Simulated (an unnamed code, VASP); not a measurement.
## Cs: VASP beside the unnamed code

One calculation is typed for both programs; each brings its own data sets. How far apart do they land? The cell is taken from a series of runs on this material, whose earlier steps may have relaxed, scaled, displaced or heated it; both programs get it as it stands.

Calculated with the unnamed code; plane waves, with VASP 6.6.1 beside it; PBEsol with D3(BJ).

## Step 1: The starting structure

It takes space group Im-3m (No. 229, cubic). Conventional cell: a = 6.067 Å, b = 6.067 Å, c = 6.067 Å, α = 90.00°, β = 90.00°, γ = 90.00°.

## Step 2: unnamed code: relaxation of cell and atoms, PBEsol with D3(BJ)

The unnamed code runs on its default PAW (the set named soft_2) files.

The relaxed volume is the usual yardstick between codes: in a stiff, nearly cubic crystal its relative difference is about their pressure difference at one cell divided by the bulk modulus.

input.yaml

```yaml
crystal:
  lattice:
    - [-3.0335, 3.0335, 3.0335]
    - [3.0335, -3.0335, 3.0335]
    - [3.0335, 3.0335, -3.0335]
  atoms:
    - { symbol: Cs, position: [0.0, 0.0, 0.0] }
kpoints:
  mp_grid: { grid: [8, 8, 8] }
hamiltonian:
  xc: pbesol
  dispersion: d3bj
scf:
  occupations: { method: gaussian, width: 0.1 }
output:
  forces: true
  stress: true
  eigenvalues: true
relax:
  adjacent_minimum: "off"
  f_tol: 0.005
  max_steps: 60
  cell: { stress_tol: 0.03 }
```

Started as:

```bash
$ dft run input.yaml --threads 4 --pin off --max-ram 8192MiB --backend cpu --events-out ev --progress --plain --runs-dir out
```

Numbers of over 12 decimals in the logs are rounded to 6 here.

Output:

```text
Engine: dft, x86_64-unknown-linux-gnu
Pseudopotentials: kind: paw
Pseudopotential: Cs, paw, valence charge 9, recommended cutoff 420 eV (normal), Cs.paw
Functional definition: PBEsol
  exchange = pbesol_x
  correlation = pbesol_c
Crystal: 1 atoms, lattice volume = 111.659 Å³
Basis set: ecut = 420 eV, 2171 PW (Γ), exchange–correlation on 72×72×72 points (8 copies of the dense FFT grid, shifted against one another)
Bands: 9, of which v1, the nominal top of the filled ones, is band 5 counted from 1 (4 counted from 0)
Symmetry: 48 space group operations
Space group: Im-3m (ITA 229), of the structure as read, at distance tolerance 4.8e-5 Å
k-points: 29 of 512
Non-local potential: Cs, projectors of the file, l = 0: 3, l = 1: 2, l = 2: 2, l = 3: 2
PAW form: soft (Blöchl's): semilocal exchange-correlation on the pseudo side does not see the compensation charge
PAW frozen core: Cs, regenerated for the run's functional, and the local potential with it (the file was generated under x = pbe(κ = 0.804, μ = 0.219515), c = pbe(β = 0.066725))
PAW one-centre angular grid: Cs, 194 points (default); XC on 64 Gauss nodes
Initial density: superposition of atomic densities (neutral atoms: chi_scale 0, normalization atom), corrected by the library's trained network
Initial wavefunctions: pseudopotential atomic-orbital guess
Functional: x = pbesol(κ = 0.804, μ = 0.123457), c = pbesol(β = 0.046)
SCF iter   1: F=—  HF=-5585.909074 eV  |F-HF|=—  |Δ(HF+E_count)|=         —  Δρ=4.97e-4  dr2=2.74e-4  ethr=1.77e-3  ⟨swp⟩=6.0  Hψ=2135  notcnv=0
preconditioner: auto → Kerker (q_TF=auto, 1.793 Å⁻¹)  [metal: Δε(μ)=0.107 eV  Ē_g=2.754 eV  σ=0.100 eV  W_gap=0.49  n_scr=12 (ndim 8)  ℏωp=3.5 eV  f_vac=0.000  D(μ)=2.04/eV (n_scr^D=12)]
SCF iter   2: F=—  HF=-5585.909392 eV  |F-HF|=—  |Δ(HF+E_count)|=   3.19e-4  Δρ=2.99e-4  dr2=1.20e-4  ethr=3.04e-6  ⟨swp⟩=2.3  Hψ=634  notcnv=0
SCF iter   3: F=—  HF=-5585.909447 eV  |F-HF|=—  |Δ(HF+E_count)|=   5.51e-5  Δρ=7.58e-5  dr2=8.94e-6  ethr=1.33e-6  ⟨swp⟩=2.0  Hψ=385  notcnv=0
SCF iter   4: F=—  HF=-5585.909448 eV  |F-HF|=—  |Δ(HF+E_count)|=   5.25e-7  Δρ=3.27e-5  dr2=3.00e-6  ethr=9.93e-8  ⟨swp⟩=1.4  Hψ=313  notcnv=0
SCF iter   5: F=—  HF=-5585.909448 eV  |F-HF|=—  |Δ(HF+E_count)|=   1.91e-7  Δρ=1.23e-5  dr2=1.55e-7  ethr=3.34e-8  ⟨swp⟩=2.3  Hψ=380  notcnv=0
SCF iter   6: F=-5585.909448 eV  HF=-5585.909448 eV  |F-HF|=2.21e-9  |Δ(HF+E_count)|=   7.26e-8  Δρ=1.50e-6  dr2=1.68e-9  ethr=1.11e-9  ⟨swp⟩=5.7  Hψ=1352  notcnv=0
SCF 1 converged in 6 iterations: F = -5585.909448 eV  dr2 = 1.68e-9
  greatest PAW one-centre occupation: 0.931 electrons in one spin orbital (limit 2), on the Cs atom at site 0 (counted from 0), in its partial waves of l = 0
relax step   1: F+E_penalty+E_count = -5585.90944802 eV  Δ(F+E_penalty+E_count) = +0.000e0 eV  max|allowed force component| = 0.000e0 eV/Å  Δτ_max = 0.0000 Å  P = -0.217 GPa  Ω = 111.659 Å³  (6 SCF iters, dr2 threshold 1.00e-7 eV, accepted)
[...]
relax step   2: F+E_penalty+E_count = -5585.91054963 eV  Δ(F+E_penalty+E_count) = -1.102e-3 eV  max|allowed force component| = 0.000e0 eV/Å  Δτ_max = 0.0000 Å  P = -0.206 GPa  Ω = 110.824 Å³  energy of the carried Pulay correction = +1.013e-6 eV  (3 SCF iters, dr2 threshold 1.00e-7 eV, accepted)
[...]
relax step   3: F+E_penalty+E_count = -5585.91854237 eV  Δ(F+E_penalty+E_count) = -7.993e-3 eV  max|allowed force component| = 0.000e0 eV/Å  Δτ_max = 0.0000 Å  P = +0.035 GPa  Ω = 97.502 Å³  energy of the carried Pulay correction = +1.828e-5 eV  (5 SCF iters, dr2 threshold 1.00e-7 eV, accepted)
[...]
relax step   4: F+E_penalty+E_count = -5585.91870411 eV  Δ(F+E_penalty+E_count) = -1.617e-4 eV  max|allowed force component| = 0.000e0 eV/Å  Δτ_max = 0.0000 Å  P = -0.004 GPa  Ω = 99.229 Å³  energy of the carried Pulay correction = +1.592e-5 eV  (5 SCF iters, dr2 threshold 3.03e-9 eV, accepted)
[...]
relax step   5: F+E_penalty+E_count = -5585.91868246 eV  Δ(F+E_penalty+E_count) = +2.165e-5 eV  max|allowed force component| = 0.000e0 eV/Å  Δτ_max = 0.0000 Å  P = -0.004 GPa  Ω = 99.229 Å³  stress off target by 3.64e-3 GPa  SCF on the basis re-selected at this cell (its energy is not comparable with the rows above)  (5 SCF iters)
basis re-selected at this cell: Δ(F+E_penalty+E_count) = +2.165e-5 eV, ΔP = +0.000 GPa vs the last step (what re-selecting the basis moved, of the pressure what is left beyond the Pulay correction that the steps carried, after the strain that the cell walked since its last selection, with what the two solves' SCF thresholds leave and, on support functions, any second-order correction that the steps lacked; it is no measure of the basis error at this ecutwfc). This SCF's stress stands 3.64e-3 GPa from its target on what of the cell is left free (relax.cell.stress_tol is 3.00e-2 GPa) and its largest allowed force component is 0.00e0 eV/Å (relax.f_tol is 5.00e-3 eV/Å): [rest of the remark cut]
SCF converged after 5 iterations
Free energy (F): -5585.918682 eV
Harris-Foulkes:  -5585.918682 eV  (|F-HF|=1.82e-12)
Internal energy: -5585.908459 eV  (E = F + TS)
E sigma→0 (E₀):  -5585.913571 eV
Entropy (-TS):   -0.010224 eV (-10.224 meV/atom)
Fermi energy:    2.818449 eV
--- Per-component energies (eV) ---
  E_band       = -86.103423
  E_kinetic    = 141.174647
  E_local      = -366.802442  (includes V_loc(G=0)·N_el)
  E_nonlocal   = 31.342265
  E_hartree    = 127.266955
  E_xc         = -171.450784
  E_vxc        = -124.480436  (∫ρ·V_xc dr)
  E_paw        = -4983.598538  (= ΣΔE_a)
  E_vpaw       = -21.871353  (= ΣTr[D̂ρ^β])
  E_aug_tail   = -0.000001  (compensation charges beyond the density's cutoff)
  E_ewald      = -363.853821
  E_disp       = -0.130900  (pairwise vdW)
  E_core_change = 0.144160  (= ΣΔE_core)
  E_smearing   = -0.010224  (= −TS)
  E_closure    = 0.000000  (closes the sum)
  Σ components = -5585.918682   (vs F -5585.918682, Δ=0.00e0)
--- Forces (eV/Å), atoms counted from 1 ---
  atom   1  Cs     0.00000000    -0.00000000     0.00000000
  max |Σ_I F_I| component: 6.57e-31 eV/Å
--- Stress (GPa, compression-positive) ---
       -0.003637      -0.000000       0.000000
        0.000000      -0.003637       0.000000
       -0.000000      -0.000000      -0.003637
  P = ⅓ Tr σ = -0.0036 GPa (-0.036 kbar)
--- Band table (eV; the first three rows and the last of 29) ---
  k-point 0: bands = ["-20.9569", "-7.6423", "-7.6423", "-7.6423", "0.9772", "5.3967", "5.3967", "5.3967", "6.3874"]
  k-point 1: bands = ["-20.9549", "-7.6773", "-7.6532", "-7.6425", "1.1772", "5.1901", "5.1916", "5.5982", "6.1373"]
  k-point 2: bands = ["-20.9501", "-7.7591", "-7.6793", "-7.6428", "1.7185", "4.5770", "4.8186", "6.1875", "6.2143"]
  k-point 28: bands = ["-20.9330", "-7.8007", "-7.8007", "-7.8007", "3.3330", "3.3330", "6.1901", "6.1901", "6.1901"]
--- Relaxed structure (4 steps of the walk, 4 accepted, 1 SCFs on fresh bases) ---
  F+E_penalty+E_count = -5585.91868246 eV   max|allowed force component| = 0.000e0 eV/Å   (the final SCF, on the basis selected at the relaxed cell)
  cell:  # Å, volume = 99.2292 Å³
    - [-2.916485, 2.916485, 2.916485]
    - [2.916485, -2.916485, 2.916485]
    - [2.916485, 2.916485, -2.916485]
  atoms:
    - { symbol: Cs, position: [0.0, 0.0, 0.0] }
```

Run time: 5.6 s. Hardware: 4 threads of Intel Xeon at 2.70GHz, shared host; peak memory 0.41 GiB.

## Step 3: VASP: relaxation of cell and atoms, PBEsol with D3(BJ)

The same cell, functional, mesh and smearing now go to VASP, with its own data sets.

Lines of VASP's logs that name or quote its potential files are left out.

INCAR

```
SYSTEM = Cs
PREC = Accurate
ENCUT = 600
EDIFF = 1E-6
ISMEAR = 0
SIGMA = 0.1
LREAL = .False.
LASPH = .True.
NELM = 60
ALGO = Fast
ISIF = 3
LWAVE = .False.
LCHARG = .False.
GGA = PS
IVDW = 12
IBRION = 2
NSW = 80
EDIFFG = -0.005
```

POSCAR

```
Cs
1.0
   -3.0335000000      3.0335000000      3.0335000000
    3.0335000000     -3.0335000000      3.0335000000
    3.0335000000      3.0335000000     -3.0335000000
Cs
1
Direct
    0.0000000000      0.0000000000      0.0000000000
```

KPOINTS

```
regular mesh
0
Gamma
  8 8 8
  0 0 0
```

PAW data sets: Cs_sv (PBE family, release 64).

Started as:

```bash
$ mpirun -np 1 vasp_std > vasp.out
```

Output:

```text
[banner, memory and clock lines left out]
POSCAR found type information on POSCAR Cs
 POSCAR found :  1 types and       1 ions
|                                                                             |
|                                                                             |
|     You enforced a specific xc type in the INCAR file but a different       |
|     [... a line on the potential file left out ...]
|     I HOPE YOU KNOW WHAT YOU ARE DOING!                                     |
|                                                                             |

 LDA part: xc-table for (Slater+PW92), standard interpolation
 POSCAR, INCAR and KPOINTS ok, starting setup
 FFT: planning ... GRIDC
 FFT: planning ... GRID_SOFT
 FFT: planning ... GRID
 WAVECAR not read
 entering main loop
N       E                     dE             d eps       ncg     rms          rms(c)
DAV:   1     0.584052014418E+02    0.58405E+02   -0.31488E+03   464   0.874E+02
DAV:   2     0.455356255526E+01   -0.53852E+02   -0.53266E+02   648   0.123E+02
DAV:   3    -0.868138605116E+00   -0.54217E+01   -0.54211E+01   488   0.492E+01
DAV:   4    -0.940534780257E+00   -0.72396E-01   -0.72395E-01   768   0.685E+00
DAV:   5    -0.940688257502E+00   -0.15348E-03   -0.15348E-03   672   0.208E-01    0.128E-01
RMM:   6    -0.940561754930E+00    0.12650E-03   -0.83724E-04   464   0.187E-01    0.890E-02
RMM:   7    -0.940898353484E+00   -0.33660E-03   -0.35338E-03   464   0.371E-01    0.316E-02
RMM:   8    -0.940931772359E+00   -0.33419E-04   -0.15857E-04   482   0.978E-02    0.535E-03
RMM:   9    -0.940934334426E+00   -0.25621E-05   -0.43961E-05   494   0.378E-02    0.182E-03
RMM:  10    -0.940934859608E+00   -0.52518E-06   -0.66236E-06   467   0.175E-02
   1 F= -.10572369E+01 E0= -.10521457E+01  d E =-.105724E+01
[...]
2 F= -.10604792E+01 E0= -.10553647E+01  d E =-.324230E-02
[...]
3 F= -.10662070E+01 E0= -.10610779E+01  d E =-.897010E-02
[...]
4 F= -.10666417E+01 E0= -.10615419E+01  d E =-.940486E-02
       N       E                     dE             d eps       ncg     rms          rms(c)
DAV:   1    -0.936271082987E+00   -0.16083E-02   -0.22339E-02   536   0.972E-01    0.130E-01
RMM:   2    -0.935490637827E+00    0.78045E-03   -0.86171E-04   482   0.197E-01    0.624E-02
RMM:   3    -0.935252927668E+00    0.23771E-03   -0.10953E-03   482   0.219E-01    0.132E-02
RMM:   4    -0.935253269582E+00   -0.34191E-06   -0.44033E-05   478   0.584E-02    0.595E-03
RMM:   5    -0.935253151780E+00    0.11780E-06   -0.11194E-05   429   0.243E-02    0.270E-03
RMM:   6    -0.935253492066E+00   -0.34029E-06   -0.14207E-06   372   0.894E-03
   5 F= -.10666662E+01 E0= -.10615612E+01  d E =-.942934E-02
[... lines that VASP prints between these steps are left out, but for these:]
 ZBRENT: can't locate minimum, use default step
 ZBRENT: extrapolating
 ZBRENT: bracketing found
 ZBRENT: interpolating
 reached required accuracy - stopping structural energy minimisation
```

Parts of OUTCAR (step 3):

```text
 ion  position               nearest neighbor table
   1  0.000  0.000  0.000-

----------------------------------------------------------------------------------------

  volume of cell :     111.6586

  direct lattice vectors                    reciprocal lattice vectors
    -3.033500000  3.033500000  3.033500000     0.000000000  0.164826108  0.164826108
     3.033500000 -3.033500000  3.033500000     0.164826108  0.000000000  0.164826108
     3.033500000  3.033500000 -3.033500000     0.164826108  0.164826108  0.000000000

 Following reciprocal coordinates:
            Coordinates               Weight
  0.000000  0.000000  0.000000      1.000000
  0.125000  0.000000  0.000000     12.000000
  0.250000  0.000000  0.000000     12.000000
  0.375000  0.000000  0.000000     12.000000
  0.500000  0.000000  0.000000      6.000000
  0.125000  0.125000  0.000000     24.000000
  0.250000  0.125000  0.000000     48.000000
  0.375000  0.125000  0.000000     48.000000
  0.250000  0.250000  0.000000     24.000000
  0.375000  0.250000  0.000000     24.000000
  0.125000  0.125000  0.125000      8.000000
  0.250000  0.125000  0.125000     24.000000
  0.375000  0.125000  0.125000     12.000000
 -0.125000  0.125000  0.125000      6.000000
  0.250000  0.250000  0.125000     24.000000
 -0.250000  0.250000  0.125000     24.000000
 -0.375000  0.375000  0.125000     24.000000
 -0.250000  0.375000  0.125000     24.000000
  0.500000  0.500000  0.125000     12.000000
 -0.375000  0.500000  0.125000     48.000000
 -0.375000 -0.375000  0.125000      8.000000
  0.250000  0.250000  0.250000      2.000000
[...]
band No.  band energies     occupation
      1     -22.9870      2.00000
      2      -9.8006      2.00000
      3      -9.7196      2.00000
      4      -9.6826      2.00000
      5      -0.3262      2.00000
      6       2.5412      0.00000
      7       2.7779      0.00000
      8       4.1712      0.00000

 k-point     4 :       0.3750    0.0000    0.0000
  band No.  band energies     occupation
      1     -22.9821      2.00000
      2      -9.8802      2.00000
      3      -9.7457      2.00000
      4      -9.6831      2.00000
      5       0.3587      2.00000
      6       2.0301      0.00000
      7       2.4922      0.00000
      8       4.3108      0.00000

 k-point     5 :       0.5000    0.0000    0.0000
  band No.  band energies     occupation
      1     -22.9801      2.00000
      2      -9.9123      2.00000
      3      -9.7564      2.00000
      4      -9.6833      2.00000
      5       0.7291      1.48097
      6       1.8339      0.00000
      7       2.3898      0.00000
      8       4.2309      0.00000

 k-point     6 :       0.1250    0.1250    0.0000
  band No.  band energies     occupation
      1     -22.9884      2.00000
      2      -9.7745      2.00000
      3      -9.7061      2.00000
      4      -9.6905      2.00000
      5      -0.4942      2.00000
      6       2.7460      0.00000
      7       2.8536      0.00000
      8       3.9490      0.00000

 [... further k-points ...]

------------------------ aborting loop because EDIFF is reached ----------------------------------------

 Edisp (eV)   -0.13141

 E8    (eV) :    -0.1050

  FORCE on cell =-STRESS in cart. coord.  units (eV):
  Direction    XX          YY          ZZ          XY          YZ          ZX
  --------------------------------------------------------------------------------------
  augment   -14.17159   -14.17159   -14.17159     0.00000     0.00000     0.00000
  -------------------------------------------------------------------------------------
  Total       0.00036     0.00036     0.00036    -0.00000    -0.00000     0.00000
  in kB       0.00589     0.00589     0.00589    -0.00000    -0.00000     0.00000
  external pressure =        0.01 kB  Pullay stress =        0.00 kB

 VOLUME and BASIS-vectors are now :
 -----------------------------------------------------------------------------
  energy-cutoff  :      600.00
  volume of cell :       98.80
      direct lattice vectors                 reciprocal lattice vectors
    -2.912232312  2.912232312  2.912232312     0.000000000  0.171689600  0.171689600
     2.912232312 -2.912232312  2.912232312     0.171689600  0.000000000  0.171689600
     2.912232312  2.912232312 -2.912232312     0.171689600  0.171689600  0.000000000

 POSITION                                       TOTAL-FORCE (eV/Angst)
 -----------------------------------------------------------------------------------
      0.00000     -0.00000      0.00000        -0.000000      0.000000      0.000000
 -----------------------------------------------------------------------------------
    total drift:                               -0.000000      0.000000      0.000000

  FREE ENERGIE OF THE ION-ELECTRON SYSTEM (eV)
  ---------------------------------------------------
  free  energy   TOTEN  =        -1.0666662034 eV

  energy  without entropy=       -1.0564561571  energy(sigma->0) =       -1.06156118

 reached required accuracy - stopping structural energy minimisation

[... 18 further parts left out ...]
```

Dispersion corrections of this kind ignore metallic screening and tend to overbind metals.

## Step 4: Comparison

Known differences besides the potentials themselves: the cutoff is 420 eV in the unnamed code and 600 eV in VASP; the unnamed code makes its cores anew for this functional, VASP keeps those of its PBE data sets; the unnamed code adds a Pulay correction to the stress that steers its cell, VASP none. Total energies have different zeros and are not compared.

Compared:

| quantity | unnamed code | VASP | difference |
| --- | --- | --- | --- |
| volume (Å³) | 99.23 | 98.80 | +0.44 % |
| edge a after relaxation, in the typed setting (Å) | 5.051 | 5.044 | +0.15 % |

## Step 5: What came out

| Property | Result |
| --- | --- |
| difference in volume (relaxation of cell and atoms, PBEsol with D3(BJ)) | 0.44 % |

In words: The difference in volume is 0.44 % (relaxation of cell and atoms, PBEsol with D3(BJ)), within the 1.2 % picked in this series as the mark of a large difference, as far as the stopping tolerances let one tell. Such differences can come from data sets, numerical settings and the points named under the comparisons, not from the functional's error against experiment.

[Lines on the potential files, build, host, timing and source positions are cut from VASP's logs without a mark.]

[Logs are printed without paths, hosts, clocks, repeated set-up lines and the standing remarks that a program may print on its own settings, such as how far it seeks lower states.]

[Hosts, paths, dates, database ids (printed as entryN), source tags and the programs' standing remarks are cut or masked in the printed files.]

[VASP runs that did not converge can be left out without a line of their own.]
